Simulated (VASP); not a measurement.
# B16P15 (a cell with a defect) in VASP: a series of runs, part 2 of 2

VASP 6.6.1.

### Step 4. Single point, PBE

INCAR

```
SYSTEM = B16P15
  ALGO = Normal
  EDIFF = 1E-6
  ENCUT = 420
  GGA = PE
  GGA_COMPAT = .FALSE.
  ISIF = 2
  ISMEAR = 0
  LASPH = .TRUE.
  LCHARG = .FALSE.
  LREAL = Auto
  LWAVE = .FALSE.
  NBANDS = 82
  NELECT = 120.0
  NELM = 120
  PREC = Accurate
  SIGMA = 0.01
```

KPOINTS

```
Automatic mesh
0
Gamma
  1 1 1
  0.25 0.25 0.25
```

POSCAR

```
B16P15
1.0
   -4.5480984000      4.5480984000     -4.5480984000
    4.5480984000      4.5480984000      4.5480984000
    4.5480984000     -4.5480984000     -4.5480984000
B P
16 15
Direct
    0.0000000000      0.0000000000      0.0000000000
    0.0000000000      0.2500000000      0.7500000000
    0.0000000000      0.5000000000      0.5000000000
    0.0000000000      0.7500000000      0.2500000000
    0.2500000000      0.0000000000      0.7500000000
    0.2500000000      0.2500000000      0.5000000000
    0.2500000000      0.5000000000      0.2500000000
    0.2500000000      0.7500000000      0.0000000000
    0.5000000000      0.0000000000      0.5000000000
    0.5000000000      0.2500000000      0.2500000000
    0.5000000000      0.5000000000      0.0000000000
    0.5000000000      0.7500000000      0.7500000000
    0.7500000000      0.0000000000      0.2500000000
    0.7500000000      0.2500000000      0.0000000000
    0.7500000000      0.5000000000      0.7500000000
    0.7500000000      0.7500000000      0.5000000000
    0.0000000000      0.0000000000      0.7500000000
    0.0000000000      0.2500000000      0.5000000000
    0.0000000000      0.5000000000      0.2500000000
    0.0000000000      0.7500000000      0.0000000000
    0.2500000000      0.0000000000      0.5000000000
    0.2500000000      0.2500000000      0.2500000000
    0.2500000000      0.5000000000      0.0000000000
    0.2500000000      0.7500000000      0.7500000000
    0.5000000000      0.0000000000      0.2500000000
    0.5000000000      0.2500000000      0.0000000000
    0.5000000000      0.7500000000      0.5000000000
    0.7500000000      0.0000000000      0.0000000000
    0.7500000000      0.2500000000      0.7500000000
    0.7500000000      0.5000000000      0.5000000000
    0.7500000000      0.7500000000      0.2500000000
```

Potentials or basis: VASP PAW PBE potentials, release 64 (B, P).

Launch:

```sh
$ cat potpaw_PBE.64/B/POTCAR potpaw_PBE.64/P/POTCAR > POTCAR
$ mpirun -np 1 vasp_std > vasp.out
```

OUTCAR:

```text
SYSTEM = B16P15
   EDIFF = 1E-6
   ENCUT = 420
   GGA = PE
   ISIF = 2
   ISMEAR = 0
   LASPH = .TRUE.
   LREAL = Auto
   NELECT = 120.0
   NELM = 120
   PREC = Accurate

 ion  position               nearest neighbor table
   1  0.000  0.000  0.000-  17 1.97  20 1.97  22 1.97  28 1.97
   2  0.000  0.250  0.750-  17 1.97  18 1.97  23 1.97  29 1.97
   3  0.000  0.500  0.500-  18 1.97  19 1.97  24 1.97  30 1.97
   4  0.000  0.750  0.250-  19 1.97  20 1.97  21 1.97  31 1.97
   5  0.250  0.000  0.750-  17 1.97  21 1.97  24 1.97  26 1.97
   6  0.250  0.250  0.500-  18 1.97  21 1.97  22 1.97
   7  0.250  0.500  0.250-  19 1.97  22 1.97  23 1.97  27 1.97
   8  0.250  0.750  0.000-  20 1.97  23 1.97  24 1.97  25 1.97
   9  0.500  0.000  0.500-  21 1.97  25 1.97  27 1.97  29 1.97
  10  0.500  0.250  0.250-  22 1.97  25 1.97  26 1.97  30 1.97
  11  0.500  0.500  0.000-  23 1.97  26 1.97  31 1.97
  12  0.500  0.750  0.750-  24 1.97  27 1.97  28 1.97
  13  0.750  0.000  0.250-  18 1.97  25 1.97  28 1.97  31 1.97
  14  0.750  0.250  0.000-  19 1.97  26 1.97  28 1.97  29 1.97
  15  0.750  0.500  0.750-  20 1.97  29 1.97  30 1.97
  16  0.750  0.750  0.500-  17 1.97  27 1.97  30 1.97  31 1.97
  17  0.000  0.000  0.750-   1 1.97   2 1.97   5 1.97  16 1.97
  18  0.000  0.250  0.500-   2 1.97   3 1.97   6 1.97  13 1.97
  19  0.000  0.500  0.250-   3 1.97   4 1.97   7 1.97  14 1.97
  20  0.000  0.750  0.000-   1 1.97   4 1.97   8 1.97  15 1.97
  21  0.250  0.000  0.500-   4 1.97   5 1.97   6 1.97   9 1.97
[... 8 lines left out ...]
  30  0.750  0.500  0.500-   3 1.97  10 1.97  15 1.97  16 1.97
  31  0.750  0.750  0.250-   4 1.97  11 1.97  13 1.97  16 1.97

  LATTYP: Found a body centered cubic cell.
 ALAT       =     9.0961968000

  Lattice vectors:

 A1 = (  -4.5480984000,   4.5480984000,  -4.5480984000)
 A2 = (   4.5480984000,   4.5480984000,   4.5480984000)
 A3 = (   4.5480984000,  -4.5480984000,  -4.5480984000)

Analysis of symmetry for initial positions (statically):
=====================================================================
 Subroutine PRICEL returns:
 Original cell was already a primitive cell.

 Routine SETGRP: Setting up the symmetry group for a
 body centered cubic supercell.

 Subroutine GETGRP returns: Found 24 space group operations
 (whereof  2 operations were pure point group operations)
 out of a pool of 48 trial point group operations.

The static configuration has the point symmetry C_1h.
 The point group associated with its full space group is T_d .

Analysis of symmetry for dynamics (positions and initial velocities):
=====================================================================
 Subroutine PRICEL returns:
 Original cell was already a primitive cell.

 Routine SETGRP: Setting up the symmetry group for a
 body centered cubic supercell.

 Subroutine GETGRP returns: Found 24 space group operations
 (whereof  2 operations were pure point group operations)
 out of a pool of 48 trial point group operations.

The dynamic configuration has the point symmetry C_1h.
 The point group associated with its full space group is T_d .

 Subroutine INISYM returns: Found 24 space group operations
 (whereof  2 operations are pure point group operations),
 and found     1 'primitive' translations

----------------------------------------------------------------------------------------

                                     Primitive cell
[... 105 lines left out ...]
            Coordinates               Weight
  0.250000  0.250000  0.250000      2.000000
   k-points           NKPTS =      1   k-points in BZ     NKDIM =      1   number of bands    NBANDS=     82
   number of dos      NEDOS =    301   number of ions     NIONS =     31
   total plane-waves  NPLWV = 157464
   dimension x,y,z NGX =    54 NGY =   54 NGZ =   54
   dimension x,y,z NGXF=   108 NGYF=  108 NGZF=  108
   ions per type =              16  15
   NGX,Y,Z   is equivalent  to a cutoff of  11.40, 11.40, 11.40 a.u.
   NGXF,Y,Z  is equivalent  to a cutoff of  22.79, 22.79, 22.79 a.u.
 SYSTEM =  B16P15
   PREC   = accura    normal or accurate (medium, high low for compatibility)
   ISTART =      0    job   : 0-new  1-cont  2-samecut
   ICHARG =      2    charge: 1-file 2-atom 10-const
   ISPIN  =      1    spin polarized calculation?
   LNONCOLLINEAR =      F non collinear calculations
   LSORBIT =      F    spin-orbit coupling
   LASPH  =      T    aspherical Exc in radial PAW
   ENCUT  =  420.0 eV  30.87 Ry    5.56 a.u.  13.16 13.16 13.16*2*pi/ulx,y,z
   NELM   =    120;   NELMIN=  2; NELMDL= -5     # of ELM steps
   EDIFF  = 0.1E-05   stopping-criterion for ELM
   LREAL  =      T    real-space projection
   EDIFFG = 0.1E-04   stopping-criterion for IOM
   NSW    =      0    number of steps for IOM
   IBRION =     -1    ionic relax: 0-MD 1-quasi-New 2-CG
   NFREE  =      0    steps in history (QN), initial steepest desc. (CG)
   ISIF   =      2    stress and relaxation
   ISYM   =      2    0-nonsym 1-usesym 2-fastsym
   POTIM  = 0.5000    time-step for ionic-motion
   TEBEG  =    0.0;   TEEND  =   0.0 temperature during run
   PSTRESS=    0.0 pullay stress
   NELECT =     120.0000    total number of electrons
   NUPDOWN=      -1.0000    fix difference up-down
   EMIN   =  10.00;   EMAX   =-10.00  energy-range for DOS
   EFERMI =   0.00;   METHOD = LEGACY
   ISMEAR =     0;   SIGMA  =   0.01  broadening in eV -4-tet -1-fermi 0-gaus
   EFERMI_NEDOS =   21; number of points for ismear=-14 and -15
   IALGO  =     38    algorithm
   IMIX   =      4    mixing-type and parameters
     AMIX     =   0.40;   BMIX     =  1.00
     AMIX_MAG =   1.60;   BMIX_MAG =  1.00
  volume/ion in A,a.u.               =      12.14        81.92
  Fermi-wavevector in a.u.,A,eV,Ry     =   1.118456  2.113575 17.020110  1.250943
  Thomas-Fermi vector in A             =   2.255087
   LORBIT       =      0    0 simple, 1 ext, 2 COOP (PROOUT), +10 PAW based schemes
   GGA     = PE    functional components
   LHFCALC =     F    Hartree Fock is set to
   AEXX    =    0.0000 exact exchange contribution
   IVDW    =     0    specifies the selected vdW correction
   LEPSILON=     F    determine dielectric tensor
   LRPA    =     F    only Hartree local field effects (RPA)
 non-spin polarized calculation
 Gauss-broadening in eV      SIGMA  =   0.01
  energy-cutoff  :      420.00
  volume of cell :      376.31
 maximum number of plane-waves:      7416
 NGX is ok and might be reduce to    54
   NGX = 27   NGY = 27   NGZ = 27

 number of electron     119.9999987 magnetization

 Free energy of the ion-electron system (eV)
  ---------------------------------------------------
  ext. energy  EPLUGINS =         0.00000000
  ---------------------------------------------------
  free energy    TOTEN  =      -213.37365691 eV

  energy without entropy =     -213.35477968  energy(sigma->0) =     -213.36421829

 E-fermi :   5.7251     XC(G=0): -10.5913

 val. band max:        5.7215055933   @ k =   0.2500   0.2500   0.2500
 cond. band min:       8.1136021555   @ k =   0.2500   0.2500   0.2500
 fundamental gap:      2.3920965622
 Fermi energy:         5.7251062798

 k-point     1 :       0.2500    0.2500    0.2500
  band No.  band energies     occupation
      1      -7.4126      2.00000
      2      -7.4126      2.00000
      3      -7.4126      2.00000
      4      -6.9288      2.00000
      5      -4.8642      2.00000
      6      -4.8642      2.00000
[... 64 lines left out ...]
     71       9.7780      0.00000
     72       9.7780      0.00000
 [bands above 72 left out]

------------------------ aborting loop because EDIFF is reached ----------------------------------------

  FORCE on cell =-STRESS in cart. coord.  units (eV):
  Direction    XX          YY          ZZ          XY          YZ          ZX
  --------------------------------------------------------------------------------------
  -------------------------------------------------------------------------------------
  Total      -36.7811113    -36.7811113    -36.7811113      0.0000000      0.0000000      0.0000000
  in kB     -156.5978808   -156.5978808   -156.5978808      0.0000000      0.0000000      0.0000000
  external PRESSURE =    -156.5978808 kB  Pullay stress =       0.0000000 kB

 VOLUME and BASIS-vectors are now :
 -----------------------------------------------------------------------------
  energy-cutoff  :      420.00
  volume of cell :      376.31
      direct lattice vectors                 reciprocal lattice vectors
    -4.548098400  4.548098400 -4.548098400     0.000000000  0.109936056 -0.109936056
     4.548098400  4.548098400  4.548098400     0.109936056  0.109936056  0.000000000
     4.548098400 -4.548098400 -4.548098400     0.109936056  0.000000000 -0.109936056

 POSITION                                       TOTAL-FORCE (eV/Angst)
 -----------------------------------------------------------------------------------
      0.00000      0.00000      0.00000         0.113042     -0.089164     -0.113042
      4.54810     -2.27405     -2.27405         0.113042      0.089164      0.113042
      4.54810      0.00000      0.00000         0.113042     -0.113042     -0.089164
      4.54810      2.27405      2.27405         0.113042      0.113042      0.089164
      2.27405     -2.27405     -4.54810        -0.113042      0.089164     -0.113042
      2.27405      0.00000     -2.27405        -0.519965     -0.519965      0.519965
[... 23 lines left out ...]
      1.13702      3.41107     -3.41107         0.472597     -0.472597      0.187839
      1.13702      5.68512     -1.13702        -0.472597      0.187839      0.472597
 -----------------------------------------------------------------------------------
    total drift:                               -0.000014     -0.000014      0.000014

  FREE ENERGIE OF THE ION-ELECTRON SYSTEM (eV)
  ---------------------------------------------------
  free  energy   TOTEN  =      -213.3736569052 eV

  energy  without entropy=     -213.3547796784  energy(sigma->0) =     -213.36421829
```

Run time: 2 min. Hardware: 1 thread of Intel Xeon 8259CL, shared host; peak memory 0.38 GiB.

What came out:

- Free energy: -213.3737 eV
- Largest force: 0.901 eV/Å

Forces on the atoms (eV/Å):
```
B    0.113 -0.089 -0.113
B    0.113  0.089  0.113
B    0.113 -0.113 -0.089
B    0.113  0.113  0.089
B   -0.113  0.089 -0.113
B   -0.520 -0.520  0.520
B   -0.113  0.113 -0.089
B   -0.089 -0.113  0.113
B    0.089 -0.113 -0.113
B    0.089  0.113  0.113
B    0.520 -0.520 -0.520
B    0.520  0.520  0.520
B   -0.089  0.113 -0.113
B   -0.113 -0.113  0.089
B   -0.520  0.520 -0.520
B   -0.113 -0.089  0.113
P    0.000  0.000  0.000
P    0.188  0.473 -0.473
P    0.000  0.000  0.000
P    0.188 -0.473  0.473
P    0.473  0.473 -0.188
P    0.473  0.188 -0.473
P   -0.473  0.473  0.188
P   -0.473 -0.188 -0.473
P    0.000  0.000  0.000
P   -0.188  0.473  0.473
P   -0.188 -0.473 -0.473
P   -0.473 -0.473 -0.188
P    0.473 -0.188  0.473
P    0.473 -0.473  0.188
P   -0.473  0.188  0.473
```

Levels at points of the mesh, in eV from the Fermi level:
```csv
k point,band 59,band 60,band 61,band 62,band 63,band 64
"(0.25, 0.25, 0.25)",-0.01,0.00,0.00,2.39,2.39,2.39
```

Caveat: the k points lie up to 0.98 Å⁻¹ apart; the cell carries a net charge on a neutralising background, which shifts energy and pressure; the cell is charged against a uniform background, so pressure and absolute levels hang on convention.
